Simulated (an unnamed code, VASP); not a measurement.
# SbP47 (Sb_P): VASP beside the unnamed code, part 2 of 2

Wanted: the spread between two codes on one cell, functional and k mesh.  The cell is taken from a series of runs on this material, whose earlier steps may have relaxed or scaled it; both programs get it as it stands.

VASP 6.6.1 and the unnamed code.

So far: The structure; the unnamed code: relaxation, PBEsol.

## (3) VASP: single point, PBEsol

Level of this step: PBEsol; plane waves and PAW (P, Sb) (VASP).

The same cell, functional and mesh now go to VASP, with its own data sets and cutoff.

Lines of VASP's logs that name or quote its potential files are left out.

File INCAR:

```
SYSTEM = SbP47
PREC = Accurate
ENCUT = 400
EDIFF = 1E-06
NELM = 120
ISMEAR = 0
SIGMA = 0.01
LREAL = Auto
ALGO = Normal
GGA = PS
NBANDS = 160
LORBIT = 11
LWAVE = .FALSE.
LCHARG = .FALSE.
ISIF = 2
LASPH = .TRUE.
GGA_COMPAT = .FALSE.
EFERMI = MIDGAP
KPAR = 4
```

File POSCAR:

```
SbP47
1.0
   13.1404119007      0.0000000000      0.0000000000
    0.0000000000     13.2796871632      0.0000000000
    0.0000000000      0.0000000000     16.0000000000
P Sb
47 1
Direct
    0.9997453657      0.9972244828      0.5661523125
    0.0014203512      0.0555968669      0.4328448750
    0.1232945369      0.2197477971      0.5654337500
    0.1253303939      0.1639689229      0.4334038750
    0.9999442940      0.3340748126      0.5645929375
    0.9981314893      0.3878787156      0.4327975625
    0.1251357273      0.5560664125      0.5649605000
    0.1271791944      0.5001358781      0.4339398125
    0.0007925931      0.6682506064      0.5662515625
    0.0022260337      0.7211372438      0.4334617500
    0.1235003904      0.8892141701      0.5667025625
    0.1266119367      0.8315264407      0.4346586875
    0.2495252070      0.0007992658      0.5676065000
    0.2512871762      0.0552840583      0.4325337500
    0.3733030621      0.2223260958      0.5655653750
    0.3770759271      0.1668881181      0.4343265000
    0.2482218232      0.3313864962      0.5661094375
    0.2498458210      0.3856626995      0.4329764375
    0.3756985730      0.5547626920      0.5643954375
    0.3736106628      0.4994006198      0.4353450000
    0.2506401645      0.6681554235      0.5667977500
    0.2479501422      0.7214099912      0.4331123750
    0.3752099278      0.8887125770      0.5644959375
    0.3744404694      0.8306127896      0.4338824375
    0.5002695539      0.9998431439      0.5679776875
    0.4980970193      0.0541146031      0.4328360625
    0.6235420215      0.2195821305      0.5669952500
    0.6259971196      0.1676968721      0.4349384375
    0.4987454769      0.3309461997      0.5658598125
    0.6260561741      0.5524145192      0.5656228750
    0.6237891979      0.5001054557      0.4353576250
    0.4987179283      0.6675868860      0.5651635000
    0.4986594826      0.7227854754      0.4341181875
    0.6266394130      0.8860798342      0.5661995625
    0.6266804315      0.8341774820      0.4344142500
    0.7519357136      0.9999710837      0.5670445000
    0.7490346630      0.0522918192      0.4341058750
    0.8742279988      0.2193434201      0.5672641875
    0.8734455272      0.1674739753      0.4330502500
    0.7518613628      0.3319193401      0.5653410625
    0.7490220302      0.3892800287      0.4348786875
    0.8760843334      0.5534918037      0.5676428750
    0.8733614354      0.5004483854      0.4328361250
    0.7519832007      0.6666992898      0.5653390625
    0.7521147796      0.7212544153      0.4331884375
    0.8739130924      0.8895906097      0.5657867500
    0.8768343859      0.8315441369      0.4342513125
    0.4980117099      0.3885925878      0.4343458750
```

File KPOINTS:

```
Automatic mesh
0
Gamma
2 2 1
0 0 0
```

Potentials, in the order of the species: P and Sb (PBE family, release 64).

The run is started by

```
> mpirun -np 8 vasp_std
```

Numbers of over 12 decimals in the logs are rounded to 6 here.

What it wrote:

```text
[banner, memory and clock lines left out]
running    8 mpi-ranks, on    1 nodes
[...]
|                                                                             |
|           W    W    AA    RRRRR   N    N  II  N    N   GGGG   !!!           |
|           W    W   A  A   R    R  NN   N  II  NN   N  G    G  !!!           |
|           W    W  A    A  R    R  N N  N  II  N N  N  G       !!!           |
|           W WW W  AAAAAA  RRRRR   N  N N  II  N  N N  G  GGG   !            |
|           WW  WW  A    A  R   R   N   NN  II  N   NN  G    G                |
|           W    W  A    A  R    R  N    N  II  N    N   GGGG   !!!           |
|                                                                             |
|     For optimal performance we recommend to set                             |
|       NCORE = 2 up to number-of-cores-per-socket                            |
|     NCORE specifies how many cores store one orbital (NPAR=cpu/NCORE).      |
|     This setting can greatly improve the performance of VASP for DFT.       |
[...]
|                                                                             |
|     You enforced a specific xc type in the INCAR file but a different       |
|     [... a line on the potential file left out ...]
|     I HOPE YOU KNOW WHAT YOU ARE DOING!                                     |
|                                                                             |

 LDA part: xc-table for (Slater+PW92), standard interpolation
 POSCAR, INCAR and KPOINTS ok, starting setup
[...]
entering main loop
       N       E                     dE             d eps       ncg     rms          rms(c)
DAV:   1     0.151639894084E+04    0.15164E+04   -0.70225E+04  1288   0.909E+02
DAV:   2    -0.510651923938E+02   -0.15675E+04   -0.15088E+04  1848   0.201E+02
DAV:   3    -0.265395645257E+03   -0.21433E+03   -0.21218E+03  1520   0.769E+01
DAV:   4    -0.272945668988E+03   -0.75500E+01   -0.74990E+01  1704   0.170E+01
[...]
DAV:  23    -0.270052225697E+03   -0.15847E-05   -0.56122E-08   872   0.660E-04    0.496E-04
DAV:  24    -0.270052227985E+03   -0.22886E-05   -0.52828E-08   928   0.336E-04    0.384E-04
DAV:  25    -0.270052228887E+03   -0.90149E-06   -0.11171E-08   848   0.202E-04
   1 F= -.27005223E+03 E0= -.27005223E+03  d E =0.000000E+00
```

Hardware: 8 MPI ranks of Intel Xeon 6975P-C (Granite Rapids), shared host.

From OUTCAR (step 3):

```text
  Total       16.0736689     12.9538105      9.2421101     -2.7979705     -2.9938740      0.1393091
  in kB        9.2237770      7.4334652      5.3035286     -1.6055983     -1.7180163      0.0799417
  external PRESSURE =       7.3202570 kB  Pullay stress =       0.0000000 kB

 POSITION                                       TOTAL-FORCE (eV/Angst)
 -----------------------------------------------------------------------------------
     13.13707     13.24283      9.05844        -0.101944      0.595498     -0.259903
      0.01866      0.73831      6.92552        -0.451409     -0.212967      0.156745
      1.62014      2.91818      9.04694         0.021237      0.098380     -0.060293
      1.64689      2.17746      6.93446         0.078719      0.443722      0.010732
     13.13968      4.43641      9.03349        -0.133083     -0.270489      0.125233
     13.11586      5.15091      6.92476         0.295517      0.221713     -0.100493
      1.64434      7.38439      9.03937         0.113442      0.005048      0.254425
      1.67119      6.64165      6.94304        -0.408611     -0.277287     -0.178419
      0.01041      8.87416      9.06002        -0.060123     -0.298599     -0.096722
      0.02925      9.57648      6.93539        -0.190393     -0.124224      0.132499
      1.62285     11.80849      9.06724         0.392145     -0.311156     -0.024531
      1.66373     11.04241      6.95454        -0.270447      0.521083      0.001089
      3.27886      0.01061      9.08170         0.071731     -0.062371     -0.428303
      3.30202      0.73415      6.92054         0.047128     -0.151539      0.400914
[...]
-----------------------------------------------------------------------------------
    total drift:                                0.000150     -0.000106     -0.005736

  FREE ENERGIE OF THE ION-ELECTRON SYSTEM (eV)
  ---------------------------------------------------
  free  energy   TOTEN  =      -270.0522288867 eV

  energy  without entropy=     -270.0522288867  energy(sigma->0) =     -270.05222889

[... 3 further parts left out ...]
[key lines of the parts left out:]
E-fermi :  -0.9148
```

The gap is read on the k-mesh alone, so it is an upper bound where the band edges lie off the mesh. The PAW data sets were made with PBE, which is usual practice but a small mismatch for other functionals.

## (4) Differences

Known differences besides the PAW data sets themselves: fixed occupations in the unnamed code, narrow Gaussian smearing in VASP; the data sets differ in valence electrons: 250 a cell in the unnamed code, 240 in VASP; the data sets hold 250 valence electrons in the unnamed code (default PAW (the set named soft_2) files) and 240 in VASP; the cutoff is 420 eV in the unnamed code and 400 eV in VASP (PREC = Accurate, projectors in real space); the unnamed code makes its cores anew for this functional, VASP keeps those of its PBE data sets. Total energies have different zeros and are not compared.

Forces on 10 of the 48 atoms, picked by the larger force of the two programs (eV/Å; atoms numbered as in POSCAR):

```
atom        unnamed x, y, z           VASP x, y, z
  P1  -0.103, 0.610, -0.245  -0.102, 0.595, -0.260
 P12  -0.271, 0.535, -0.012   -0.270, 0.521, 0.001
 P19   -0.317, 0.301, 0.483   -0.321, 0.317, 0.470
 P20  -3.869, 3.184, -0.373  -4.067, 3.350, -0.364
 P22   0.426, -0.402, 0.279   0.427, -0.387, 0.297
 P26    0.516, 0.100, 0.407    0.515, 0.116, 0.423
 P29   0.117, -1.345, 4.308   0.117, -1.447, 4.527
 P30   -0.054, 0.740, 0.302   -0.050, 0.755, 0.286
 P31   3.622, 2.984, -0.172   3.806, 3.134, -0.162
Sb48  0.413, -4.937, -4.649  0.430, -5.195, -4.851
```

The forces differ by 46 meV/Å r.m.s., which is 4.8 % of the r.m.s. force of 0.97 eV/Å (both taken over all components).

## (5) What came out

- r.m.s. force difference (single point, PBEsol): 4.8 % of the r.m.s. force

The r.m.s. force difference is 4.8 % of the r.m.s. force (single point, PBEsol), beyond the 3 % picked in this series as the mark of a large difference. No further run finished for the single point, PBEsol pair; the unlike valence counts (250 against 240 electrons) are a candidate cause, untested here. 1 further run on this material is not shown. How closely two codes agree says nothing of how well the functional describes the real material.

[Lines on the potential files, build, host, timing and source positions are cut from VASP's logs without a mark.]

[Logs are printed without paths, hosts, clocks, repeated set-up lines and the standing remarks that a program may print on its own settings, such as how far it seeks lower states.]

[Hosts, paths, dates, database ids (printed as entryN), source tags and the programs' standing remarks are cut or masked in the printed files.]
